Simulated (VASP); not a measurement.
# ZnPt (P4/mmm) in VASP: further runs, part 2 of 2

VASP 6.6.1. Earlier steps stand in the parts before.

## Step 3: Single point, r2SCAN

This run uses another cell than the first one, of 14.43 Å³/atom.

POSCAR reads:

```
ZnPt
1.0
    2.8736711000      0.0000000000      0.0000000000
    0.0000000000      2.8736711000      0.0000000000
    0.0000000000      0.0000000000      3.4947272300
Zn Pt
1 1
Direct
    0.5000000000      0.5000000000      0.5000000000
    0.0000000000      0.0000000000      0.0000000000
```

INCAR.step1 reads:

```
PREC = Accurate ; ENCUT = 520
ISMEAR = -1 ; SIGMA = 0.1
LREAL = False ; LASPH = True
NELM = 80 ; NBANDS = 18
GGA = PE ; ALGO = Normal
EDIFF = 1E-4 ; LWAVE = True
LCHARG = False
```

INCAR.step2 reads:

```
PREC = Accurate ; ENCUT = 520
EDIFF = 1E-6 ; ISMEAR = -1
SIGMA = 0.1 ; LREAL = False
LASPH = True ; NELM = 80
ALGO = Normal ; ISIF = 2
LWAVE = False ; LCHARG = True
METAGGA = R2SCAN ; LMIXTAU = True
LELF = True ; LVHAR = True
NBANDS = 18 ; ISTART = 1
```

KPOINTS reads:

```
regular mesh
0
Gamma
  12 12 10
```

Potentials or basis: VASP PAW PBE potentials, release 64 (Zn, Pt).

Command:

```console
cat potpaw_PBE.64/Zn/POTCAR potpaw_PBE.64/Pt/POTCAR > POTCAR
cp INCAR.step1 INCAR
mpirun -np 1 vasp_std > vasp.out
cp INCAR.step2 INCAR
mpirun -np 1 vasp_std > vasp.out
```

OUTCAR:

```text
PREC = Accurate
   ENCUT = 520
   EDIFF = 1E-6
   ISMEAR = -1
   LREAL = False
   LASPH = True
   NELM = 80
   ISIF = 2
   METAGGA = R2SCAN
   ISTART = 1

 ion  position               nearest neighbor table
   1  0.500  0.500  0.500-   2 2.68   2 2.68   2 2.68   2 2.68   2 2.68   2 2.68   2 2.68   2 2.68

   2  0.000  0.000  0.000-   1 2.68   1 2.68   1 2.68   1 2.68   1 2.68   1 2.68   1 2.68   1 2.68

  LATTYP: Found a simple tetragonal cell.
 ALAT       =     2.8736711000
 C/A-ratio  =     1.2161194195

  Lattice vectors:

 A1 = (   2.8736711000,   0.0000000000,   0.0000000000)
 A2 = (   0.0000000000,   2.8736711000,   0.0000000000)
 A3 = (   0.0000000000,   0.0000000000,   3.4947272300)

Analysis of symmetry for initial positions (statically):
=====================================================================
 Subroutine PRICEL returns:
 Original cell was already a primitive cell.

 Routine SETGRP: Setting up the symmetry group for a
 simple tetragonal supercell.

 Subroutine GETGRP returns: Found 16 space group operations
 (whereof 16 operations were pure point group operations)
[... 161 lines left out ...]

  energy without entropy =      -61.64371709  energy(sigma->0) =      -61.65073833

 E-fermi :   7.1982     XC(G=0): -13.9321

 val. band max:        7.1217487443   @ k =   0.4167   0.1667   0.5000
 cond. band min:       7.1985316722   @ k =   0.5000   0.4167   0.1000
 fundamental gap:      0.0767829279
 Fermi energy:         7.1982085299

 k-point     1 :       0.0000    0.0000    0.0000
  band No.  band energies     occupation
      1      -3.5108      2.00000
      2      -0.8148      2.00000
      3      -0.7857      2.00000
      4      -0.0277      2.00000
      5      -0.0277      2.00000
      6       0.1890      2.00000
[... 481 lines left out ...]
      5       0.2251      2.00000
      6       1.7695      2.00000
[... 10 lines left out ...]
     17      21.1920      0.00000
     18      21.2389      0.00000

 [... further k-points ...]

------------------------ aborting loop because EDIFF is reached ----------------------------------------

  FORCE on cell =-STRESS in cart. coord.  units (eV):
  Direction    XX          YY          ZZ          XY          YZ          ZX
  --------------------------------------------------------------------------------------
  -------------------------------------------------------------------------------------
  Total       -0.5604245     -0.5604245     -0.4241953      0.0000000      0.0000000      0.0000000
  in kB      -31.1128867    -31.1128867    -23.5498957      0.0000000      0.0000000      0.0000000
  external PRESSURE =     -28.5918897 kB  Pullay stress =       0.0000000 kB

 VOLUME and BASIS-vectors are now :
 -----------------------------------------------------------------------------
  energy-cutoff  :      520.00
  volume of cell :       28.86
      direct lattice vectors                 reciprocal lattice vectors
     2.873671100  0.000000000  0.000000000     0.347986936  0.000000000  0.000000000
     0.000000000  2.873671100  0.000000000     0.000000000  0.347986936  0.000000000
     0.000000000  0.000000000  3.494727230     0.000000000  0.000000000  0.286145365

 POSITION                                       TOTAL-FORCE (eV/Angst)
 -----------------------------------------------------------------------------------
      1.43684      1.43684      1.74736         0.000000      0.000000      0.000000
      0.00000      0.00000      0.00000         0.000000      0.000000      0.000000
 -----------------------------------------------------------------------------------
    total drift:                                0.000000      0.000000     -0.000000

  FREE ENERGIE OF THE ION-ELECTRON SYSTEM (eV)
  ---------------------------------------------------
  free  energy   TOTEN  =       -61.6577595798 eV

  energy  without entropy=      -61.6437170856  energy(sigma->0) =      -61.65073833
```

OUTCAR.step1:

```text
PREC = Accurate
   ENCUT = 520
   ISMEAR = -1
   LREAL = False
   LASPH = True
[... 727 lines left out ...]
      1.43684      1.43684      1.74736         0.000000      0.000000      0.000000
      0.00000      0.00000      0.00000         0.000000      0.000000      0.000000
 -----------------------------------------------------------------------------------
    total drift:                                0.000000      0.000000     -0.000000

  FREE ENERGIE OF THE ION-ELECTRON SYSTEM (eV)
  ---------------------------------------------------
  free  energy   TOTEN  =        -8.3194560798 eV

  energy  without entropy=       -8.3046913816  energy(sigma->0) =       -8.31207373
```

OSZICAR.step1:

```text
N       E                     dE             d eps       ncg     rms          rms(c)
DAV:   1     0.121639219629E+03    0.12164E+03   -0.11113E+04  6316   0.164E+03
DAV:   2    -0.304197096041E+01   -0.12468E+03   -0.11799E+03  6168   0.307E+02
DAV:   3    -0.862890356068E+01   -0.55869E+01   -0.55270E+01  6670   0.677E+01
DAV:   4    -0.868393006728E+01   -0.55027E-01   -0.54999E-01  6688   0.587E+00
DAV:   5    -0.868460380259E+01   -0.67374E-03   -0.67372E-03  6564   0.710E-01    0.972E+00
DAV:   6    -0.836240364287E+01    0.32220E+00   -0.78216E-01  6816   0.160E+01    0.527E+00
DAV:   7    -0.832696570199E+01    0.35438E-01   -0.38736E-02  8432   0.277E+00    0.225E+00
DAV:   8    -0.831949775296E+01    0.74679E-02   -0.92921E-03  6556   0.980E-01    0.164E-01
DAV:   9    -0.831945607984E+01    0.41673E-04   -0.31703E-04  6810   0.364E-01
   1 F= -.83194561E+01 E0= -.83120737E+01  d E =-.147647E-01
```

Wall time 4.6 min (1 thread of Intel Xeon 8259CL, shared host); peak memory 0.19 GiB.

What came out:

| Item | Value |
| --- | --- |
| Free energy | -61.6578 eV |
| Pressure | -2.9 GPa |
| Band gap on the k mesh | zero (bands 11 and 12 overlap by 5.01 eV) |

Stress tensor (GPa, compression positive):
```
-3.11  0.00  0.00
 0.00 -3.11  0.00
 0.00  0.00 -2.35
```

Levels at points of the mesh, in eV from the Fermi level:
```tsv
k point	band 7	band 8	band 9	band 10	band 11	band 12	band 13	band 14	band 15	band 16
(0.00, 0.00, 0.00)	-4.74	-4.17	-1.65	-1.65	-1.11	2.73	8.78	8.78	9.50	15.56
(0.50, 0.00, 0.00)	-4.42	-4.42	-4.23	-2.83	-1.73	1.17	9.68	10.12	12.07	13.17
(0.50, 0.50, 0.00)	-2.81	-2.74	-2.74	-0.40	-0.40	0.15	5.20	5.96	9.79	12.56
(0.00, 0.00, 0.50)	-6.05	-5.08	-2.57	-2.57	-1.97	-1.18	12.72	14.44	14.44	14.62
(0.50, 0.00, 0.50)	-4.36	-2.27	-1.84	-1.74	-1.30	-1.27	3.16	4.53	14.27	15.99
(0.50, 0.50, 0.50)	-5.32	-5.32	-1.37	0.17	3.16	5.25	5.25	5.69	7.31	7.42
```

Caveat: the PAW data sets were made with another functional, which shifts forces and pressure a little; spin-orbit coupling is left out, which moves the levels of the heavy elements.

## Step 4: Single point, r2SCAN

This run uses another cell than the first one, of 14.71 Å³/atom.

POSCAR reads:

```
ZnPt
1.0
    2.8923318300      0.0000000000      0.0000000000
    0.0000000000      2.8923318300      0.0000000000
    0.0000000000      0.0000000000      3.5174209000
Zn Pt
1 1
Direct
    0.5000000000      0.5000000000      0.5000000000
    0.0000000000      0.0000000000      0.0000000000
```

INCAR.step1 reads:

```
PREC = Accurate
ENCUT = 520
ISMEAR = -1
SIGMA = 0.1
LREAL = False
LASPH = True
NELM = 80
NBANDS = 18
GGA = PE
ALGO = Normal
EDIFF = 1E-4
LWAVE = True
LCHARG = False
```

INCAR.step2 reads:

```
PREC = Accurate
ENCUT = 520
EDIFF = 1E-7
ISMEAR = -1
SIGMA = 0.1
LREAL = False
LASPH = True
NELM = 80
ALGO = Normal
ISIF = 2
LWAVE = False
LCHARG = False
METAGGA = R2SCAN
LMIXTAU = True
NBANDS = 18
ISTART = 1
```

KPOINTS is that of step 3.

Command:

```console
cat potpaw_PBE.64/Zn/POTCAR potpaw_PBE.64/Pt/POTCAR > POTCAR
cp INCAR.step1 INCAR
mpirun -np 1 vasp_std > vasp.out
cp INCAR.step2 INCAR
mpirun -np 1 vasp_std > vasp.out
```

It took 5 min on 1 thread of Intel Xeon 8259CL, shared host; peak memory 0.19 GiB.

It converged, with:

- Free energy: -61.6413 eV
- Pressure: -6.3 GPa
- Band gap on the k mesh: zero (bands 11 and 12 overlap by 4.91 eV)

Stress tensor (GPa, compression positive):
```
-6.58  0.00  0.00
 0.00 -6.58  0.00
 0.00  0.00 -5.60
```

Levels at points of the mesh, in eV from the Fermi level:
```
           k point  band 9  band 10  band 11  band 12  band 13  band 14
(0.00, 0.00, 0.00)   -1.62    -1.62    -1.10     2.74     8.71     8.71
(0.50, 0.00, 0.00)   -4.18    -2.76    -1.70     1.12     9.62    10.01
(0.50, 0.50, 0.00)   -2.70    -0.34    -0.34     0.12     5.06     5.79
(0.00, 0.00, 0.50)   -2.51    -2.51    -1.94    -1.16    12.66    14.22
(0.50, 0.00, 0.50)   -1.76    -1.71    -1.29    -1.20     3.06     4.39
(0.50, 0.50, 0.50)   -1.35     0.14     3.08     5.19     5.19     5.65
```

Caveat: the cell stands under tension; the PAW data sets were made with another functional, which shifts forces and pressure a little; spin-orbit coupling is left out, which moves the levels of the heavy elements.

## Step 5: Single point, r2SCAN

This run uses another cell than the first one, of 15.00 Å³/atom.

POSCAR reads:

```
ZnPt
1.0
    2.9107548200      0.0000000000      0.0000000000
    0.0000000000      2.9107548200      0.0000000000
    0.0000000000      0.0000000000      3.5398254500
Zn Pt
1 1
Direct
    0.5000000000      0.5000000000      0.5000000000
    0.0000000000      0.0000000000      0.0000000000
```

INCAR.step1 reads:

```
SYSTEM = ZnPt
PREC     = Accurate       ! precision mode
ENCUT    = 520            ! plane-wave cutoff, eV
ISMEAR   = -1             ! smearing method
SIGMA    = 0.1            ! smearing width, eV
LREAL    = .False.        ! projectors in reciprocal space
LASPH    = .True.         ! aspherical terms in the spheres
NELM     = 80             ! most SCF steps
NBANDS   = 18             ! bands
GGA      = PE             ! functional
ALGO     = Normal         ! electronic algorithm
EDIFF    = 1E-4           ! SCF threshold, eV
LWAVE    = .True.         ! write WAVECAR
LCHARG   = .False.        ! write CHGCAR
```

INCAR.step2 reads:

```
SYSTEM = ZnPt
PREC     = Accurate       ! precision mode
ENCUT    = 520            ! plane-wave cutoff, eV
EDIFF    = 1E-6           ! SCF threshold, eV
ISMEAR   = -1             ! smearing method
SIGMA    = 0.1            ! smearing width, eV
LREAL    = .False.        ! projectors in reciprocal space
LASPH    = .True.         ! aspherical terms in the spheres
NELM     = 80             ! most SCF steps
ALGO     = Normal         ! electronic algorithm
ISIF     = 2              ! what is computed and relaxed
LWAVE    = .False.        ! write WAVECAR
LCHARG   = .False.        ! write CHGCAR
METAGGA  = R2SCAN         ! meta-GGA
LMIXTAU  = .True.       
NBANDS   = 18             ! bands
ISTART   = 1
```

KPOINTS reads:

```
Automatic mesh
0
Gamma
  12 12 10
  0 0 0
```

Command:

```console
cat potpaw_PBE.64/Zn/POTCAR potpaw_PBE.64/Pt/POTCAR > POTCAR
cp INCAR.step1 INCAR
mpirun -np 1 vasp_std > vasp.out
cp INCAR.step2 INCAR
mpirun -np 1 vasp_std > vasp.out
```

Wall time 4.5 min (1 thread of Intel Xeon 8259CL, shared host); peak memory 0.2 GiB.

It converged, with:

```yaml
Free_energy: -61.6136 eV
Pressure: -9.2 GPa
Band_gap_on_the_k_mesh: zero (bands 11 and 12 overlap by 4.81 eV)
```

Stress tensor (GPa, compression positive):
```
-9.61  0.00  0.00
 0.00 -9.61  0.00
 0.00  0.00 -8.50
```

Levels at points of the mesh, in eV from the Fermi level:
```csv
k point,band 9,band 10,band 11,band 12,band 13,band 14
"(0.00, 0.00, 0.00)",-1.60,-1.60,-1.09,2.74,8.64,8.64
"(0.50, 0.00, 0.00)",-4.13,-2.70,-1.67,1.08,9.55,9.90
"(0.50, 0.50, 0.00)",-2.66,-0.29,-0.29,0.10,4.93,5.62
"(0.00, 0.00, 0.50)",-2.45,-2.45,-1.90,-1.15,12.60,14.02
"(0.50, 0.00, 0.50)",-1.69,-1.68,-1.28,-1.13,2.96,4.26
"(0.50, 0.50, 0.50)",-1.34,0.12,3.01,5.14,5.14,5.61
```

Caveat: the cell stands under tension; the PAW data sets were made with another functional, which shifts forces and pressure a little; spin-orbit coupling is left out, which moves the levels of the heavy elements.

## Step 6: Overview

| cell | gap on the mesh (eV) | pressure (GPa) |
| --- | --- | --- |
| a = 2.855, b = 2.855, c = 3.472 Å, 2 atoms | none | 1.0 |
| a = 2.874, b = 2.874, c = 3.495 Å, 2 atoms | none | -2.9 |
| a = 2.892, b = 2.892, c = 3.517 Å, 2 atoms | none | -6.3 |
| a = 2.911, b = 2.911, c = 3.540 Å, 2 atoms | none | -9.2 |

Alike in all rows: task single point; level r2SCAN; potentials or basis VASP PAW PBE potentials, release 64 (Zn, Pt); no spin polarisation; k mesh 12 × 12 × 10; cutoff (eV) 520; smearing fermi-dirac 0.1 eV.

Caveats: the PAW data sets were made with another functional, which shifts forces and pressure a little; spin-orbit coupling is left out, which moves the levels of the heavy elements; the cell stands under tension (at least some runs).

Absolute energies hang on the potentials; compare differences alone.

The gap in the log of VASP goes by the Fermi energy; the results here count the filled bands.